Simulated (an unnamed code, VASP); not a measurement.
## H4C3O3 (liquid ethylene carbonate at 313 K): VASP beside the unnamed code

One calculation is typed for both programs; each brings its own data sets. How far apart do they land? Of the first pair: The structure shown is the start of the unnamed-code relaxation below; VASP solves that cell, so the two are compared at the walk's first step.

Calculated with the unnamed code; plane waves, with VASP 6.6.1 beside it; r2SCAN with D4.

## (1) Set-up

The cell holds 110 atoms: 33 O, 33 C and 44 H. Its edges and angles: a = 10.678 Å, b = 10.678 Å, c = 10.678 Å, α = 90.0°, β = 90.0°, γ = 90.0°. As first built, before any earlier steps moved the atoms or strained the cell (in the runner's words): 11 ethylene carbonate placed at random, at 1.32 g/cm^3; overlaps pushed apart, then 10 ps at 413 K with MMFF94 bonds, angles, torsions, charges and radii (Halgren, J. Comput. Chem. 17, 490 (1996)) in harmonic and 12-6 forms. Snapshot after 20 ps at 313 K and fixed volume.

## (2) the unnamed code: relaxation, r2SCAN with D4

The unnamed code runs on its default PAW (the set named soft_2) files.

The two programs are compared at the cell with which this relaxation starts, whose forces are those of its first step.

input.yaml

```yaml
crystal:
  lattice:
    - [10.67847, 0.0, 0.0]
    - [0.0, 10.67847, 0.0]
    - [0.0, 0.0, 10.67847]
  atoms:
    - { symbol: O, position: [0.32024, 0.98273, 0.87082] }
    - { symbol: C, position: [0.37473, 0.00602, 0.9685] }
    - { symbol: O, position: [0.31631, 0.02748, 0.07818] }
    - { symbol: C, position: [0.40504, 0.04244, 0.16951] }
    - { symbol: C, position: [0.521, 0.08074, 0.09363] }
    - { symbol: O, position: [0.49789, 0.02679, 0.97475] }
    - { symbol: H, position: [0.37735, 0.11968, 0.23556] }
    - { symbol: H, position: [0.41268, 0.96408, 0.22796] }
    - { symbol: H, position: [0.60999, 0.03993, 0.12692] }
    - { symbol: H, position: [0.5377, 0.17888, 0.07555] }
    - { symbol: O, position: [0.59788, 0.294, 0.25593] }
    - { symbol: C, position: [0.65465, 0.31416, 0.35481] }
    - { symbol: O, position: [0.75221, 0.23628, 0.38676] }
    - { symbol: C, position: [0.81292, 0.30365, 0.48456] }
    - { symbol: C, position: [0.70986, 0.38535, 0.5365] }
    - { symbol: O, position: [0.65819, 0.42325, 0.42608] }
    - { symbol: H, position: [0.86287, 0.24835, 0.55116] }
    - { symbol: H, position: [0.8756, 0.36843, 0.44281] }
    - { symbol: H, position: [0.7415, 0.46872, 0.59076] }
    - { symbol: H, position: [0.6402, 0.33702, 0.58377] }
    - { symbol: O, position: [0.40865, 0.69367, 0.18478] }
    - { symbol: C, position: [0.35433, 0.65939, 0.28164] }
    - { symbol: O, position: [0.40293, 0.65415, 0.39589] }
    - { symbol: C, position: [0.32779, 0.56556, 0.45989] }
    - { symbol: C, position: [0.19966, 0.57778, 0.40089] }
    - { symbol: O, position: [0.24352, 0.59712, 0.27892] }
    - { symbol: H, position: [0.37371, 0.47756, 0.44807] }
    - { symbol: H, position: [0.33646, 0.59534, 0.55753] }
    - { symbol: H, position: [0.15119, 0.65736, 0.44432] }
    - { symbol: H, position: [0.14853, 0.49003, 0.41742] }
[... 74 atom lines left out ...]
    - { symbol: C, position: [0.72948, 0.28281, 0.89052] }
    - { symbol: O, position: [0.77401, 0.22815, 0.7825] }
    - { symbol: H, position: [0.85688, 0.35984, 0.03421] }
    - { symbol: H, position: [0.87769, 0.43289, 0.90227] }
    - { symbol: H, position: [0.66666, 0.36183, 0.86915] }
    - { symbol: H, position: [0.68499, 0.20909, 0.94625] }
kpoints:
  mp_grid: { grid: [1, 1, 1] }
hamiltonian:
  xc: r2scan
  dispersion: d4
scf:
  occupations: { method: fixed }
output:
  forces: true
relax:
  f_tol: 0.05
  max_steps: 200
  cell: {}
```

Run with:

```sh
dft run input.yaml --threads 4 --pin off --max-ram 8192MiB --backend cpu --events-out ev --progress --plain --runs-dir out
```

Numbers of over 12 decimals in the logs are rounded to 6 here.

Log:

```text
Engine: dft, x86_64-unknown-linux-gnu
Pseudopotentials: kind: paw
Pseudopotential: O, paw, valence charge 6, recommended cutoff 500 eV (meta_gga), O.paw
Pseudopotential: C, paw, valence charge 4, recommended cutoff 500 eV (meta_gga), C.paw
Pseudopotential: H, paw, valence charge 1, recommended cutoff 500 eV (meta_gga), H.paw
Functional definition: r2SCAN
  parameter k0 = 0.174
  parameter k1 = 0.065
  parameter a1 = 4.9479
  exchange = r2scan_x(k0 = k0, k1 = k1, a1 = a1)
  correlation = r2scan_c
Crystal: 110 atoms, lattice volume = 1217.663 Å³
Basis set: ecut = 500 eV, 31103 PW (Γ), exchange–correlation on 320×320×320 points (64 copies of the dense FFT grid, shifted against one another)
Bands: 297, of which v1, the nominal top of the filled ones, is band 187 counted from 1 (186 counted from 0)
Symmetry: 1 space group operations
Space group: P1 (ITA 1), of the structure as read, at distance tolerance 1.1e-4 Å
k-points: 1
Non-local potential: O, projectors of the file, l = 0: 2, l = 1: 2, l = 2: 1
Non-local potential: C, projectors of the file, l = 0: 2, l = 1: 2, l = 2: 1
Non-local potential: H, projectors of the file, l = 0: 2, l = 1: 1
PAW form: soft (Blöchl's): semilocal exchange-correlation on the pseudo side does not see the compensation charge
PAW frozen core: O, regenerated for the run's functional (the file was generated under x = pbe(κ = 0.804, μ = 0.219515), c = pbe(β = 0.066725))
PAW frozen core: C, regenerated for the run's functional (the file was generated under x = pbe(κ = 0.804, μ = 0.219515), c = pbe(β = 0.066725))
PAW one-centre angular grid: O, 302 points (default); XC on 160 Gauss nodes
PAW one-centre angular grid: C, 302 points (default); XC on 239 of its mesh's 2573 points in the sphere
PAW one-centre angular grid: H, 302 points (default); XC on 160 Gauss nodes
Initial density: superposition of atomic densities (neutral atoms: chi_scale 0, normalization atom), corrected by the library's trained network
Initial wavefunctions: pseudopotential atomic-orbital guess
Functional: x = r2scan, c = r2scan; τ floored in thin density (d = 2e-4 eV/Å³)
SCF iter   1: F=—  HF=-27747.634615 eV  |F-HF|=—  |Δ(HF+E_count)|=         —  Δρ=1.10e-2  dr2=1.43e0  dr2_τ=1.04e1  ethr=1.77e-3  ⟨swp⟩=5.0  Hψ=955  notcnv=0  defer=105
preconditioner: auto → Resta (q_TF=auto, 2.241 Å⁻¹)  ε∞=2.3  [insulator: Δε(μ)=5.808 eV  Ē_g=18.244 eV  n_scr=250 (ndim 8)  ℏωp=20.6 eV  f_vac=0.271  ε∞_Penn≈2.3]
SCF iter   2: F=—  HF=-27747.179196 eV  |F-HF|=—  |Δ(HF+E_count)|=   4.55e-1  Δρ=5.68e-3  dr2=1.93e-1  dr2_τ=5.92e-2  ethr=3.82e-4  ⟨swp⟩=2.0  Hψ=480  notcnv=0  defer=104
SCF iter   3: F=—  HF=-27747.158982 eV  |F-HF|=—  |Δ(HF+E_count)|=   2.02e-2  Δρ=2.48e-3  dr2=5.12e-2  dr2_τ=5.31e-3  ethr=5.17e-5  ⟨swp⟩=2.0  Hψ=363  notcnv=0  defer=53
automatic band count: iteration 3 solves 242 bands in place of 297: the levels show a gap, and the empty bands left out lie too high to hold charge; the band table lists the bands solved (type scf.n_extra_bands for more)
SCF iter   4: F=—  HF=-27747.156277 eV  |F-HF|=—  |Δ(HF+E_count)|=   2.71e-3  Δρ=7.89e-4  dr2=6.87e-3  dr2_τ=9.57e-4  ethr=1.37e-5  ⟨swp⟩=3.0  Hψ=363  notcnv=0  defer=53
SCF iter   5: F=—  HF=-27747.157402 eV  |F-HF|=—  |Δ(HF+E_count)|=   1.13e-3  Δρ=2.54e-4  dr2=8.74e-4  dr2_τ=9.11e-5  ethr=1.84e-6  ⟨swp⟩=2.0  Hψ=368  notcnv=0  defer=53
SCF iter   6: F=—  HF=-27747.158007 eV  |F-HF|=—  |Δ(HF+E_count)|=   6.05e-4  Δρ=1.01e-4  dr2=1.40e-4  dr2_τ=1.27e-5  ethr=2.34e-7  ⟨swp⟩=2.0  Hψ=376  notcnv=0  defer=53
SCF iter   7: F=—  HF=-27747.158160 eV  |F-HF|=—  |Δ(HF+E_count)|=   1.52e-4  Δρ=6.60e-5  dr2=4.68e-5  dr2_τ=6.03e-6  ethr=3.74e-8  ⟨swp⟩=3.0  Hψ=376  notcnv=0  defer=49
SCF iter   8: F=—  HF=-27747.158277 eV  |F-HF|=—  |Δ(HF+E_count)|=   1.18e-4  Δρ=1.69e-5  dr2=3.15e-6  dr2_τ=3.36e-7  ethr=1.25e-8  ⟨swp⟩=2.0  Hψ=421  notcnv=0  defer=49
SCF iter   9: F=—  HF=-27747.158283 eV  |F-HF|=—  |Δ(HF+E_count)|=   5.81e-6  Δρ=6.37e-6  dr2=4.60e-7  dr2_τ=6.17e-8  ethr=8.41e-10  ⟨swp⟩=2.0  Hψ=373  notcnv=0  defer=49
SCF iter  10: F=-27747.158284 eV  HF=-27747.158284 eV  |F-HF|=1.09e-7  |Δ(HF+E_count)|=   6.27e-7  Δρ=2.83e-6  dr2=9.17e-8  dr2_τ=1.37e-8  ethr=2.67e-11  ⟨swp⟩=5.0  Hψ=928  notcnv=0
SCF 1 converged in 10 iterations: F = -27747.158284 eV  dr2 = 9.17e-8
  greatest PAW one-centre occupation: 0.884 electrons in one spin orbital (limit 2), on the O atom at site 80 (counted from 0), in its partial waves of l = 0
relax step   1: F+E_penalty+E_count = -27747.15828369 eV  Δ(F+E_penalty+E_count) = +0.000e0 eV  max|allowed force component| = 4.099e0 eV/Å  Δτ_max = 0.0000 Å  P = +0.165 GPa  Ω = 1217.663 Å³  (10 SCF iters, dr2 threshold 1.00e-7 eV, accepted)
Crystal: 110 atoms, lattice volume = 1226.693 Å³
[...]
- { symbol: C, position: [0.363216, 0.063350, 0.239139] }
    - { symbol: C, position: [0.518906, 0.048393, 0.216994] }
    - { symbol: O, position: [0.534928, 0.058117, 1.091197] }
    - { symbol: H, position: [0.338539, 0.167142, 0.273192] }
    - { symbol: H, position: [0.316188, 0.980362, 0.294379] }
    - { symbol: H, position: [0.552054, -0.054358, 0.242451] }
    - { symbol: H, position: [0.581954, 0.133996, 0.255751] }
    - { symbol: O, position: [0.584149, 0.362222, 0.351484] }
    - { symbol: C, position: [0.692626, 0.371912, 0.401752] }
    - { symbol: O, position: [0.762973, 0.260733, 0.434280] }
    - { symbol: C, position: [0.896876, 0.312023, 0.477227] }
    - { symbol: C, position: [0.873971, 0.466956, 0.503077] }
    - { symbol: O, position: [0.757657, 0.494544, 0.430937] }
    - { symbol: H, position: [0.918825, 0.252601, 0.554222] }
    - { symbol: H, position: [0.974745, 0.297031, 0.408042] }
    - { symbol: H, position: [0.961200, 0.538765, 0.477033] }
    - { symbol: H, position: [0.842465, 0.485893, 0.593544] }
    - { symbol: O, position: [0.388437, 0.752242, 0.142042] }
    - { symbol: C, position: [0.359093, 0.683142, 0.227770] }
    - { symbol: O, position: [0.392333, 0.722424, 0.335370] }
    - { symbol: C, position: [0.344062, 0.614729, 0.417780] }
    - { symbol: C, position: [0.270927, 0.501729, 0.341554] }
    - { symbol: O, position: [0.293837, 0.554644, 0.224709] }
    - { symbol: H, position: [0.434707, 0.577178, 0.460173] }
    - { symbol: H, position: [0.273788, 0.662249, 0.480845] }
    - { symbol: H, position: [0.159127, 0.490672, 0.358616] }
    - { symbol: H, position: [0.317951, 0.400230, 0.345373] }
    - { symbol: O, position: [0.736834, 0.808212, 0.933107] }
    - { symbol: C, position: [0.717705, 0.734805, 0.017768] }
    - { symbol: O, position: [0.725021, 0.783143, 0.127697] }
    - { symbol: C, position: [0.717583, 0.664653, 0.206690] }
    - { symbol: C, position: [0.657952, 0.544247, 0.131702] }
    - { symbol: O, position: [0.686007, 0.595431, 0.014608] }
    - { symbol: H, position: [0.822869, 0.645886, 0.233048] }
    - { symbol: H, position: [0.652129, 0.691011, 0.281578] }
    - { symbol: H, position: [0.545917, 0.524251, 0.143253] }
    - { symbol: H, position: [0.711550, 0.447580, 0.142594] }
    - { symbol: O, position: [-0.064839, 0.391791, 0.217011] }
    - { symbol: C, position: [0.026070, 0.398299, 0.141977] }
    - { symbol: O, position: [0.033246, 0.491726, 0.056381] }
    - { symbol: C, position: [0.160536, 0.476949, 0.987913] }
    - { symbol: C, position: [0.213152, 0.337680, 1.029959] }
    - { symbol: O, position: [0.130004, 0.309217, 0.135220] }
    - { symbol: H, position: [0.135305, 0.475403, 0.896588] }
    - { symbol: H, position: [0.229923, 0.567568, 0.00816133] }
    - { symbol: H, position: [0.322169, 0.346276, 1.052968] }
    - { symbol: H, position: [0.194728, 0.250078, 0.969460] }
    - { symbol: O, position: [0.206041, 0.533260, 0.698277] }
    - { symbol: C, position: [0.242799, 0.417802, 0.670388] }
    - { symbol: O, position: [0.303865, 0.330594, 0.740711] }
    - { symbol: C, position: [0.341876, 0.205282, 0.677711] }
    - { symbol: C, position: [0.294072, 0.230230, 0.553848] }
    - { symbol: O, position: [0.227686, 0.363345, 0.563176] }
    - { symbol: H, position: [0.454101, 0.198118, 0.681606] }
    - { symbol: H, position: [0.287887, 0.115209, 0.720453] }
    - { symbol: H, position: [0.217525, 0.150080, 0.524009] }
    - { symbol: H, position: [0.380770, 0.242191, 0.491098] }
    - { symbol: O, position: [0.086402, 0.766331, 0.333832] }
    - { symbol: C, position: [0.037961, 0.855118, 0.275090] }
    - { symbol: O, position: [-0.016059, -0.026624, 0.319538] }
    - { symbol: C, position: [0.911520, 0.040992, 0.228004] }
    - { symbol: C, position: [0.978133, -0.019687, 0.118298] }
    - { symbol: O, position: [0.029883, 0.849042, 0.159207] }
[...]
- { symbol: O, position: [0.559806, 0.505472, 0.650541] }
    - { symbol: C, position: [0.518501, 0.600037, 0.710761] }
    - { symbol: O, position: [0.476780, 0.587271, 0.822271] }
    - { symbol: C, position: [0.413321, 0.715803, 0.859635] }
    - { symbol: C, position: [0.470530, 0.822545, 0.770511] }
    - { symbol: O, position: [0.508763, 0.733378, 0.672844] }
[...]
- { symbol: O, position: [0.901152, 0.541423, 0.795275] }
    - { symbol: C, position: [0.964140, 0.653431, 0.785397] }
    - { symbol: O, position: [-0.022459, 0.727319, 0.685103] }
    - { symbol: C, position: [0.082531, 0.840109, 0.700622] }
    - { symbol: C, position: [0.074269, 0.862660, 0.831347] }
    - { symbol: O, position: [1.030700, 0.722760, 0.871851] }
[...]
- { symbol: O, position: [0.476779, 0.011769, 0.471002] }
    - { symbol: C, position: [0.583871, 0.968665, 0.503982] }
    - { symbol: O, position: [0.661711, 0.877031, 0.444878] }
    - { symbol: C, position: [0.766700, 0.828556, 0.520743] }
    - { symbol: C, position: [0.772046, 0.942898, 0.614760] }
    - { symbol: O, position: [0.640463, 0.00719276, 0.605460] }
    - { symbol: H, position: [0.730524, 0.725288, 0.553559] }
    - { symbol: H, position: [0.863638, 0.821736, 0.470516] }
    - { symbol: H, position: [0.854419, 0.024592, 0.598735] }
    - { symbol: H, position: [0.777886, 0.901357, 0.702392] }
    - { symbol: O, position: [1.022356, 0.176613, 0.736654] }
    - { symbol: C, position: [0.920825, 0.210121, 0.792484] }
    - { symbol: O, position: [0.915924, 0.223359, 0.908851] }
    - { symbol: C, position: [0.785045, 0.282925, 0.944179] }
    - { symbol: C, position: [0.696201, 0.258736, 0.837559] }
    - { symbol: O, position: [0.799198, 0.234602, 0.745929] }
    - { symbol: H, position: [0.743573, 0.226100, 0.020582] }
    - { symbol: H, position: [0.807170, 0.394501, 0.961932] }
    - { symbol: H, position: [0.640196, 0.350558, 0.814047] }
    - { symbol: H, position: [0.626070, 0.164476, 0.844058] }
```

Wall time 35 min (4 threads of Intel Xeon Platinum 8488C (Sapphire Rapids), shared host); peak memory 3 GiB.

## (3) VASP: single point, r2SCAN with D4, start cell, pair 1

The same cell, functional and mesh now go to VASP, with its own data sets.

Lines of VASP's logs that name or quote its potential files are left out.

INCAR

```
SYSTEM = H4C3O3
PREC = Accurate
ENCUT = 580
EDIFF = 1E-06
NELM = 120
ISMEAR = 0
SIGMA = 0.01
LREAL = Auto
ALGO = Normal
METAGGA = R2SCAN
IVDW = 13
VDW_S6 = 1
VDW_S8 = 0.6018749
VDW_A1 = 0.51559235
VDW_A2 = 5.77342911
LASPH = .TRUE.
NBANDS = 264
LORBIT = 11
LWAVE = .FALSE.
LCHARG = .FALSE.
ISIF = 2
GGA_COMPAT = .FALSE.
EFERMI = MIDGAP
LMIXTAU = .TRUE.
NCORE = 2
```

POSCAR

```
H4C3O3
1.0
   10.6784700000      0.0000000000      0.0000000000
    0.0000000000     10.6784700000      0.0000000000
    0.0000000000      0.0000000000     10.6784700000
O C H
33 33 44
Direct
    0.3202425067      0.9827344179      0.8708176359
    0.3163093589      0.0274758463      0.0781759934
    0.4978896790      0.0267922277      0.9747463822
    0.5978759129      0.2940027925      0.2559261767
    0.7522145026      0.2362791673      0.3867595264
    0.6581935427      0.4232535185      0.4260816390
    0.4086540488      0.6936667893      0.1847830260
    0.4029322553      0.6541480193      0.3958900479
    0.2435180321      0.5971173773      0.2789163616
    0.7217887956      0.7598185882      0.9121437809
    0.7992530765      0.8084023273      0.1041160391
    0.7513716853      0.6088138095      0.0615631266
    0.0398558970      0.3710831233      0.2622098484
    0.0551858085      0.4887029696      0.0857988083
    0.2078293988      0.3494695401      0.1201108398
    0.1891937703      0.4542036453      0.6932828392
    0.2867171046      0.2685028848      0.7403026838
    0.2097678787      0.2960723774      0.5449938053
    0.1679266786      0.8720256741      0.3344673909
    0.0257527530      0.0275694926      0.3487110045
    0.0519269146      0.9353118939      0.1593954939
    0.4996502308      0.4156962561      0.7166569743
    0.3897093872      0.5470727548      0.8493070637
    0.5347114334      0.6255671459      0.7046327798
    0.9118253832      0.5535530839      0.7359200335
    0.0084375383      0.7287560858      0.6721562171
    0.9828936168      0.6999879196      0.8789835997
    0.5340278148      0.0446693206      0.4097122528
    0.6944627835      0.9028540606      0.4006191898
    0.6648611646      0.0244604330      0.5764496225
[... 74 atom lines left out ...]
    0.8513579193      0.0065271523      0.5609698768
    0.7809826689      0.9206281424      0.6837496383
    0.8568830553      0.3598361938      0.0342090206
    0.8776912797      0.4328897305      0.9022734530
    0.6666591750      0.3618308615      0.8691507304
    0.6849857704      0.2090936248      0.9462497905
```

KPOINTS

```
Automatic mesh
0
Gamma
1 1 1
0 0 0
```

Potentials, in the order of the species: O, C and H (PBE family, release 64).

Run with:

```sh
mpirun -np 8 vasp_gam
```

Log:

```text
[banner, memory and clock lines left out]
running    8 mpi-ranks, on    1 nodes
[...]
|                                                                             |
|               ----> ADVICE to this user running VASP <----                  |
|                                                                             |
|     You enforced a specific xc type in the INCAR file but a different       |
|     [... a line on the potential file left out ...]
|     I HOPE YOU KNOW WHAT YOU ARE DOING!                                     |
|                                                                             |

 LDA part: xc-table for (None), standard interpolation
 POSCAR, INCAR and KPOINTS ok, starting setup
[...]
entering main loop
       N       E                     dE             d eps       ncg     rms          rms(c)
DAV:   1     0.318398380237E+04    0.31840E+04   -0.22376E+05   536   0.149E+03
DAV:   2    -0.554568563489E+03   -0.37386E+04   -0.35624E+04   656   0.345E+02
DAV:   3    -0.889725821108E+03   -0.33516E+03   -0.33213E+03   640   0.108E+02
DAV:   4    -0.896645541019E+03   -0.69197E+01   -0.68898E+01   648   0.167E+01
[...]
DAV:  28    -0.736051627018E+03   -0.13972E-05   -0.22464E-06   408   0.486E-03    0.546E-04
DAV:  29    -0.736051628019E+03   -0.10013E-05   -0.67535E-07   376   0.241E-03    0.352E-04
DAV:  30    -0.736051628244E+03   -0.22478E-06   -0.18561E-07   392   0.127E-03
   1 F= -.73866690E+03 E0= -.73866690E+03  d E =0.000000E+00
```

Parts of OUTCAR (step 3):

```text
  FREE ENERGIE OF THE ION-ELECTRON SYSTEM (eV)
  ---------------------------------------------------
  free  energy   TOTEN  =      -738.6669045065 eV

  energy  without entropy=     -738.6669045065  energy(sigma->0) =     -738.66690451
```

The run ends at a pressure of 0.94 GPa, with forces up to 4.6 eV/Å.

## (4) Comparison

Known differences besides the potentials themselves: VASP keeps PBE cores, the unnamed code makes them for the functional; fixed occupations in the unnamed code, narrow Gaussian smearing in VASP; the cutoff is 500 eV in the unnamed code and 580 eV in VASP (PREC = Accurate, projectors in real space). Total energies have different zeros and are not compared.

Forces on 10 of the 110 atoms, those with the largest forces and the largest differences (eV/Å; atoms numbered as in POSCAR):

| atom | unnamed code x, y, z | VASP x, y, z |
| --- | --- | --- |
| O6 | -2.471, -0.772, -3.641 | -2.553, -0.550, -3.749 |
| O10 | -0.739, -0.258, 1.417 | -0.853, -0.101, 0.860 |
| O15 | -1.905, -0.854, 3.194 | -1.761, -0.968, 3.327 |
| O21 | 2.005, -2.180, 2.583 | 2.063, -2.380, 2.473 |
| O25 | 0.695, 0.604, 0.585 | 0.395, 0.080, 0.457 |
| O28 | 1.791, -0.665, 0.854 | 1.345, -0.432, 0.617 |
| C35 | 1.224, 3.339, 1.864 | 1.348, 3.366, 2.045 |
| C37 | 0.420, -0.068, -4.099 | 0.411, -0.023, -3.926 |
| C53 | -3.131, 1.810, -1.067 | -3.282, 1.921, -1.175 |
| C63 | 2.229, -2.070, 1.885 | 2.426, -2.186, 1.942 |

The forces differ by 134 meV/Å r.m.s., which is 11.2 % of the r.m.s. force of 1.195 eV/Å (both taken over all components).

(Continued in part 2 of 2.)

[Lines on the potential files, build, host, timing and source positions are cut from VASP's logs without a mark.]

[Logs are printed without paths, hosts, clocks, repeated set-up lines and the standing remarks that a program may print on its own settings, such as how far it seeks lower states.]

[Hosts, paths, dates, database ids (printed as entryN), source tags and the programs' standing remarks are cut or masked in the printed files.]

[VASP runs that did not converge can be left out without a line of their own.]

[The MMFF94 radii named for the starting cell were scaled by 0.96; in molecules described by MMFF94, hydrogen bound to N, O or S took a small fixed 12-6 site in their place.]
